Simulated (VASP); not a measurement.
# SrAg5 (P6/mmm) in VASP: a series of runs

Runs on SrAg5. Level: r2SCAN. Tasks: single point.

Everything below comes from runs of VASP 6.6.1. Logs are shortened: lines on timing, memory, paths and dates and some standing lists are left out, and cuts for length are marked.

### 1 The cell of the first run

It takes space group P6/mmm (No. 191, hexagonal). The conventional cell has a = 5.678 Å, b = 5.678 Å, c = 4.641 Å, α = 90.00°, β = 90.00°, γ = 120.00°. Sr (site symmetry 6/mmm) has 18 Ag at 3.28 to 3.67 Å within 4.3 Å. Within 3.7 Å of Ag (site symmetry -6m2) lie 9 Ag at 2.84 to 3.28 Å and 3 Sr at 3.28 Å. Within 3.7 Å of Ag (site symmetry mmm) lie 8 Ag at 2.84 Å and 4 Sr at 3.67 Å.

### 2 Single point, r2SCAN

Input file POSCAR:

```
SrAg5
1.0
    5.6782644511      0.0000000000      0.0000000000
   -2.8391322255      4.9175212641      0.0000000000
    0.0000000000      0.0000000000      4.6412833168
Sr Ag
1 5
Direct
    0.0000000000      0.0000000000      0.0000000000
    0.3333333333      0.6666666667      0.0000000000
    0.6666666667      0.3333333333      0.0000000000
    0.5000000000      0.0000000000      0.5000000000
    0.5000000000      0.5000000000      0.5000000000
    0.0000000000      0.5000000000      0.5000000000
```

Input file INCAR.step1:

```
  PREC = Accurate
  ENCUT = 520
  ISMEAR = 0
  SIGMA = 0.1
  LREAL = F
  LASPH = T
  NELM = 60
  NBANDS = 42
  GGA = PE
  ALGO = Normal
  EDIFF = 1E-4
  LWAVE = T
  LCHARG = F
```

Input file INCAR.step2:

```
  PREC = Accurate
  ENCUT = 520
  EDIFF = 1E-6
  ISMEAR = 0
  SIGMA = 0.1
  LREAL = F
  LASPH = T
  NELM = 60
  ALGO = Normal
  ISIF = 2
  LWAVE = F
  LCHARG = F
  METAGGA = R2SCAN
  LMIXTAU = T
  NBANDS = 42
  ISTART = 1
```

Input file KPOINTS:

```
regular mesh
0
Gamma
  6 6 8
```

Potentials or basis: VASP PAW PBE potentials, release 64 (Sr_sv, Ag).

Command:

```sh
cat potpaw_PBE.64/Sr_sv/POTCAR potpaw_PBE.64/Ag/POTCAR > POTCAR
cp INCAR.step1 INCAR
mpirun -np 1 vasp_std > vasp.out
cp INCAR.step2 INCAR
mpirun -np 1 vasp_std > vasp.out
```

OUTCAR:

```text
PREC = Accurate
   ENCUT = 520
   EDIFF = 1E-6
   ISMEAR = 0
   LREAL = F
   LASPH = T
   NELM = 60
   ISIF = 2
   METAGGA = R2SCAN
   ISTART = 1

 ion  position               nearest neighbor table
   1  0.000  0.000  0.000-   2 3.28   3 3.28   3 3.28   2 3.28   3 3.28   2 3.28   4 3.67   4 3.67
                             4 3.67   4 3.67   6 3.67   6 3.67   6 3.67   6 3.67   5 3.67   5 3.67
   2  0.333  0.667  0.000-   6 2.84   6 2.84   4 2.84   4 2.84   5 2.84   5 2.84   1 3.28   3 3.28
                             3 3.28   1 3.28   1 3.28   3 3.28
   3  0.667  0.333  0.000-   6 2.84   6 2.84   4 2.84   4 2.84   5 2.84   5 2.84   1 3.28   2 3.28
                             2 3.28   1 3.28   1 3.28   2 3.28
   4  0.500  0.000  0.500-   5 2.84   5 2.84   6 2.84   6 2.84   2 2.84   3 2.84   2 2.84   3 2.84
                             1 3.67   1 3.67   1 3.67   1 3.67
   5  0.500  0.500  0.500-   6 2.84   6 2.84   4 2.84   4 2.84   2 2.84   3 2.84   2 2.84   3 2.84
                             1 3.67   1 3.67   1 3.67   1 3.67
   6  0.000  0.500  0.500-   5 2.84   5 2.84   4 2.84   4 2.84   2 2.84   3 2.84   2 2.84   3 2.84
                             1 3.67   1 3.67   1 3.67   1 3.67

  LATTYP: Found a hexagonal cell.
 ALAT       =     5.6782644511
 C/A-ratio  =     0.8173770977

  Lattice vectors:

 A1 = (   5.6782644511,   0.0000000000,   0.0000000000)
 A2 = (  -2.8391322255,   4.9175212641,   0.0000000000)
 A3 = (   0.0000000000,   0.0000000000,   4.6412833168)

Analysis of symmetry for initial positions (statically):
=====================================================================
 Subroutine PRICEL returns:
 Original cell was already a primitive cell.

 Routine SETGRP: Setting up the symmetry group for a
 hexagonal supercell.

 Subroutine GETGRP returns: Found 24 space group operations
 (whereof 24 operations were pure point group operations)
 out of a pool of 24 trial point group operations.

The static configuration has the point symmetry D_6h.

Analysis of symmetry for dynamics (positions and initial velocities):
=====================================================================
 Subroutine PRICEL returns:
 Original cell was already a primitive cell.

 Routine SETGRP: Setting up the symmetry group for a
 hexagonal supercell.

 Subroutine GETGRP returns: Found 24 space group operations
 (whereof 24 operations were pure point group operations)
 out of a pool of 24 trial point group operations.

The dynamic configuration has the point symmetry D_6h.

 Subroutine INISYM returns: Found 24 space group operations
 (whereof 24 operations are pure point group operations),
 and found     1 'primitive' translations

----------------------------------------------------------------------------------------

                                     Primitive cell

  volume of cell :     129.5985

  direct lattice vectors                    reciprocal lattice vectors
     5.678264451  0.000000000  0.000000000     0.176110149  0.101677242  0.000000000
    -2.839132226  4.917521264  0.000000000     0.000000000  0.203354484  0.000000000
     0.000000000  0.000000000  4.641283317     0.000000000  0.000000000  0.215457651

  length of vectors
     5.678264451  5.678264451  4.641283317     0.203354484  0.203354484  0.215457651

  position of ions in fractional coordinates (direct lattice)
     0.000000000  0.000000000  0.000000000
     0.333333333  0.666666667  0.000000000
     0.666666667  0.333333333  0.000000000
     0.500000000  0.000000000  0.500000000
     0.500000000  0.500000000  0.500000000
     0.000000000  0.500000000  0.500000000

  ion indices of the primitive-cell ions
   primitive index   ion index
                 1           1
                 2           2
                 3           3
                 4           4
                 5           5
                 6           6

----------------------------------------------------------------------------------------

 KPOINTS: regular mesh

Automatic generation of k-mesh.
 Grid dimensions read from file:
 generate k-points for:    6    6    8

 Generating k-lattice:

  Cartesian coordinates                     Fractional coordinates (reciprocal lattice)
     0.029351692  0.016946207  0.000000000     0.166666667  0.000000000  0.000000000
     0.000000000  0.033892414  0.000000000     0.000000000  0.166666667  0.000000000
     0.000000000  0.000000000  0.026932206     0.000000000  0.000000000  0.125000000

  Length of vectors
     0.033892414  0.033892414  0.026932206

  Shift w.r.t. Gamma in fractional coordinates (k-lattice)
     0.000000000  0.000000000  0.000000000

 Subroutine IBZKPT returns following result:
 ===========================================

 Found     35 irreducible k-points:

 Following reciprocal coordinates:
            Coordinates               Weight
  0.000000  0.000000  0.000000      1.000000
  0.166667  0.000000  0.000000      6.000000
  0.333333  0.000000  0.000000      6.000000
  0.500000  0.000000  0.000000      3.000000
  0.166667  0.166667  0.000000      6.000000
  0.333333  0.166667  0.000000     12.000000
[... 16 lines left out ...]
  0.166667  0.000000  0.375000     12.000000
  0.333333  0.000000  0.375000     12.000000
 [... further k-points ...]
   k-points           NKPTS =     35   k-points in BZ     NKDIM =     35   number of bands    NBANDS=     42
   number of dos      NEDOS =    301   number of ions     NIONS =      6
   total plane-waves  NPLWV =  63504
   dimension x,y,z NGX =    42 NGY =   42 NGZ =   36
   dimension x,y,z NGXF=    84 NGYF=   84 NGZF=   72
   ions per type =               1   5
   NGX,Y,Z   is equivalent  to a cutoff of  12.30, 12.30, 12.89 a.u.
   NGXF,Y,Z  is equivalent  to a cutoff of  24.59, 24.59, 25.79 a.u.
 SYSTEM =  unknown system
   PREC   = accura    normal or accurate (medium, high low for compatibility)
   ISTART =      1    job   : 0-new  1-cont  2-samecut
   ICHARG =      0    charge: 1-file 2-atom 10-const
   ISPIN  =      1    spin polarized calculation?
   LNONCOLLINEAR =      F non collinear calculations
   LSORBIT =      F    spin-orbit coupling
   LASPH  =      T    aspherical Exc in radial PAW
   ENCUT  =  520.0 eV  38.22 Ry    6.18 a.u.  10.56 10.56  8.63*2*pi/ulx,y,z
   NELM   =     60;   NELMIN=  2; NELMDL=  0     # of ELM steps
   EDIFF  = 0.1E-05   stopping-criterion for ELM
   LREAL  =      F    real-space projection
[... 7 lines left out ...]
   TEBEG  =    0.0;   TEEND  =   0.0 temperature during run
   PSTRESS=    0.0 pullay stress
   NELECT =      65.0000    total number of electrons
   NUPDOWN=      -1.0000    fix difference up-down
   EMIN   =  10.00;   EMAX   =-10.00  energy-range for DOS
   EFERMI =   0.00;   METHOD = LEGACY
   ISMEAR =     0;   SIGMA  =   0.10  broadening in eV -4-tet -1-fermi 0-gaus
   EFERMI_NEDOS =   21; number of points for ismear=-14 and -15
   IALGO  =     38    algorithm
   IMIX   =      4    mixing-type and parameters
     AMIX     =   0.40;   BMIX     =  1.00
     AMIX_MAG =   1.60;   BMIX_MAG =  1.00
  volume/ion in A,a.u.               =      21.60       145.76
  Fermi-wavevector in a.u.,A,eV,Ry     =   1.300706  2.457979 23.018844  1.691837
  Thomas-Fermi vector in A             =   2.431888
   LORBIT       =      0    0 simple, 1 ext, 2 COOP (PROOUT), +10 PAW based schemes
   METAGGA = R2SCAN    functional components
   LHFCALC =     F    Hartree Fock is set to
   AEXX    =    0.0000 exact exchange contribution
   IVDW    =     0    specifies the selected vdW correction
   LEPSILON=     F    determine dielectric tensor
   LRPA    =     F    only Hartree local field effects (RPA)
 non-spin polarized calculation
 Gauss-broadening in eV      SIGMA  =   0.10
  energy-cutoff  :      520.00
  volume of cell :      129.60
 maximum number of plane-waves:      3521
   NGX = 21   NGY = 21   NGZ = 17

 number of electron      65.0000026 magnetization

 Free energy of the ion-electron system (eV)
  ---------------------------------------------------
  ext. energy  EPLUGINS =         0.00000000
  ---------------------------------------------------
  free energy    TOTEN  =      -122.97959110 eV

  energy without entropy =     -122.96810136  energy(sigma->0) =     -122.97384623

 E-fermi :   6.3446     XC(G=0): -11.4381

 val. band max:        6.3317951106   @ k =   0.3333   0.3333   0.5000
 cond. band min:       6.3853271883   @ k =   0.3333   0.0000   0.1250
 fundamental gap:      0.0535320776
 Fermi energy:         6.3446352384

 k-point     1 :       0.0000    0.0000    0.0000
  band No.  band energies     occupation
      1     -31.0842      2.00000
      2     -12.4853      2.00000
      3     -12.4853      2.00000
      4     -12.4828      2.00000
      5      -1.2025      2.00000
      6      -0.1756      2.00000
[... 34 lines left out ...]
     41      12.8511      0.00000
     42      12.8511      0.00000

 k-point     2 :       0.1667    0.0000    0.0000
  band No.  band energies     occupation
      1     -31.0841      2.00000
      2     -12.4886      2.00000
      3     -12.4854      2.00000
      4     -12.4831      2.00000
      5      -1.0453      2.00000
      6      -0.0451      2.00000
[... 34 lines left out ...]
     41      12.6637      0.00000
     42      13.0053      0.00000

 k-point     3 :       0.3333    0.0000    0.0000
  band No.  band energies     occupation
      1     -31.0840      2.00000
      2     -12.4950      2.00000
      3     -12.4855      2.00000
      4     -12.4836      2.00000
      5      -0.6593      2.00000
      6       0.2424      2.00000
[... 34 lines left out ...]
     41      12.0727      0.00000
     42      12.8916      0.00000

 k-point     4 :       0.5000    0.0000    0.0000
  band No.  band energies     occupation
      1     -31.0839      2.00000
      2     -12.4981      2.00000
      3     -12.4856      2.00000
      4     -12.4839      2.00000
      5      -0.3842      2.00000
      6       0.3056      2.00000
[... 844 lines left out ...]
     41      12.1359      0.00000
     42      12.1359      0.00000

 k-point    23 :       0.1667    0.0000    0.3750
  band No.  band energies     occupation
      1     -31.0829      2.00000
      2     -12.5238      2.00000
      3     -12.4851      2.00000
      4     -12.4827      2.00000
      5      -0.3775      2.00000
      6      -0.3468      2.00000
[... 34 lines left out ...]
     41      11.5962      0.00000
     42      12.4292      0.00000

 k-point    24 :       0.3333    0.0000    0.3750
  band No.  band energies     occupation
      1     -31.0828      2.00000
      2     -12.5227      2.00000
      3     -12.4893      2.00000
      4     -12.4821      2.00000
      5      -0.1993      2.00000
      6      -0.0984      2.00000
[... 34 lines left out ...]
     41      12.1869      0.00000
     42      12.3199      0.00000

 [... further k-points ...]

------------------------ aborting loop because EDIFF is reached ----------------------------------------

  FORCE on cell =-STRESS in cart. coord.  units (eV):
  Direction    XX          YY          ZZ          XY          YZ          ZX
  --------------------------------------------------------------------------------------
  -------------------------------------------------------------------------------------
  Total        0.0427291      0.0427291      0.0745025      0.0000000      0.0000000      0.0000000
  in kB        0.5282434      0.5282434      0.9210464      0.0000000      0.0000000      0.0000000
  external PRESSURE =       0.6591778 kB  Pullay stress =       0.0000000 kB

 VOLUME and BASIS-vectors are now :
 -----------------------------------------------------------------------------
  energy-cutoff  :      520.00
  volume of cell :      129.60
      direct lattice vectors                 reciprocal lattice vectors
     5.678264451  0.000000000  0.000000000     0.176110149  0.101677242  0.000000000
    -2.839132226  4.917521264  0.000000000     0.000000000  0.203354484  0.000000000
     0.000000000  0.000000000  4.641283317     0.000000000  0.000000000  0.215457651

 POSITION                                       TOTAL-FORCE (eV/Angst)
 -----------------------------------------------------------------------------------
      0.00000      0.00000      0.00000        -0.000000      0.000000      0.000000
     -0.00000      3.27835      0.00000         0.000000     -0.000000      0.000000
      2.83913      1.63917      0.00000        -0.000000      0.000000      0.000000
      2.83913      0.00000      2.32064        -0.000000      0.000000      0.000000
      1.41957      2.45876      2.32064        -0.000000      0.000000      0.000000
     -1.41957      2.45876      2.32064        -0.000000      0.000000      0.000000
 -----------------------------------------------------------------------------------
    total drift:                               -0.000000      0.000000      0.000000

  FREE ENERGIE OF THE ION-ELECTRON SYSTEM (eV)
  ---------------------------------------------------
  free  energy   TOTEN  =      -122.9795911040 eV

  energy  without entropy=     -122.9681013552  energy(sigma->0) =     -122.97384623
```

Run time: 5.2 min. Hardware: 1 thread of AMD EPYC 9R45 (Zen 5), shared host; peak memory 0.32 GiB.

What came out:

| Item | Value |
| --- | --- |
| Free energy | -122.9796 eV |
| Pressure | 0.1 GPa |
| Band gap on the k mesh | zero (an odd number of electrons rules out a gap without spin polarisation) |

Levels at points of the mesh, in eV from the Fermi level:
```csv
k point,band 28,band 29,band 30,band 31,band 32,band 33,band 34,band 35,band 36,band 37
"(0.00, 0.00, 0.00)",-3.29,-3.29,-3.20,-0.34,0.49,0.49,0.66,1.56,1.56,1.75
"(0.50, 0.00, 0.00)",-4.09,-3.98,-3.95,-3.28,-0.35,-0.14,1.61,2.55,3.06,4.08
"(0.00, 0.00, 0.50)",-3.73,-3.28,-3.28,-3.20,0.31,0.31,0.39,1.03,1.03,3.84
"(0.50, 0.00, 0.50)",-3.96,-3.30,-3.27,-2.23,-2.13,-1.56,1.23,1.24,1.30,3.14
```

Caveat: the PAW data sets were made with another functional, which shifts forces and pressure a little.

[end of part 1 of 2]

The gap in the log of VASP goes by the Fermi energy; the results here count the filled bands.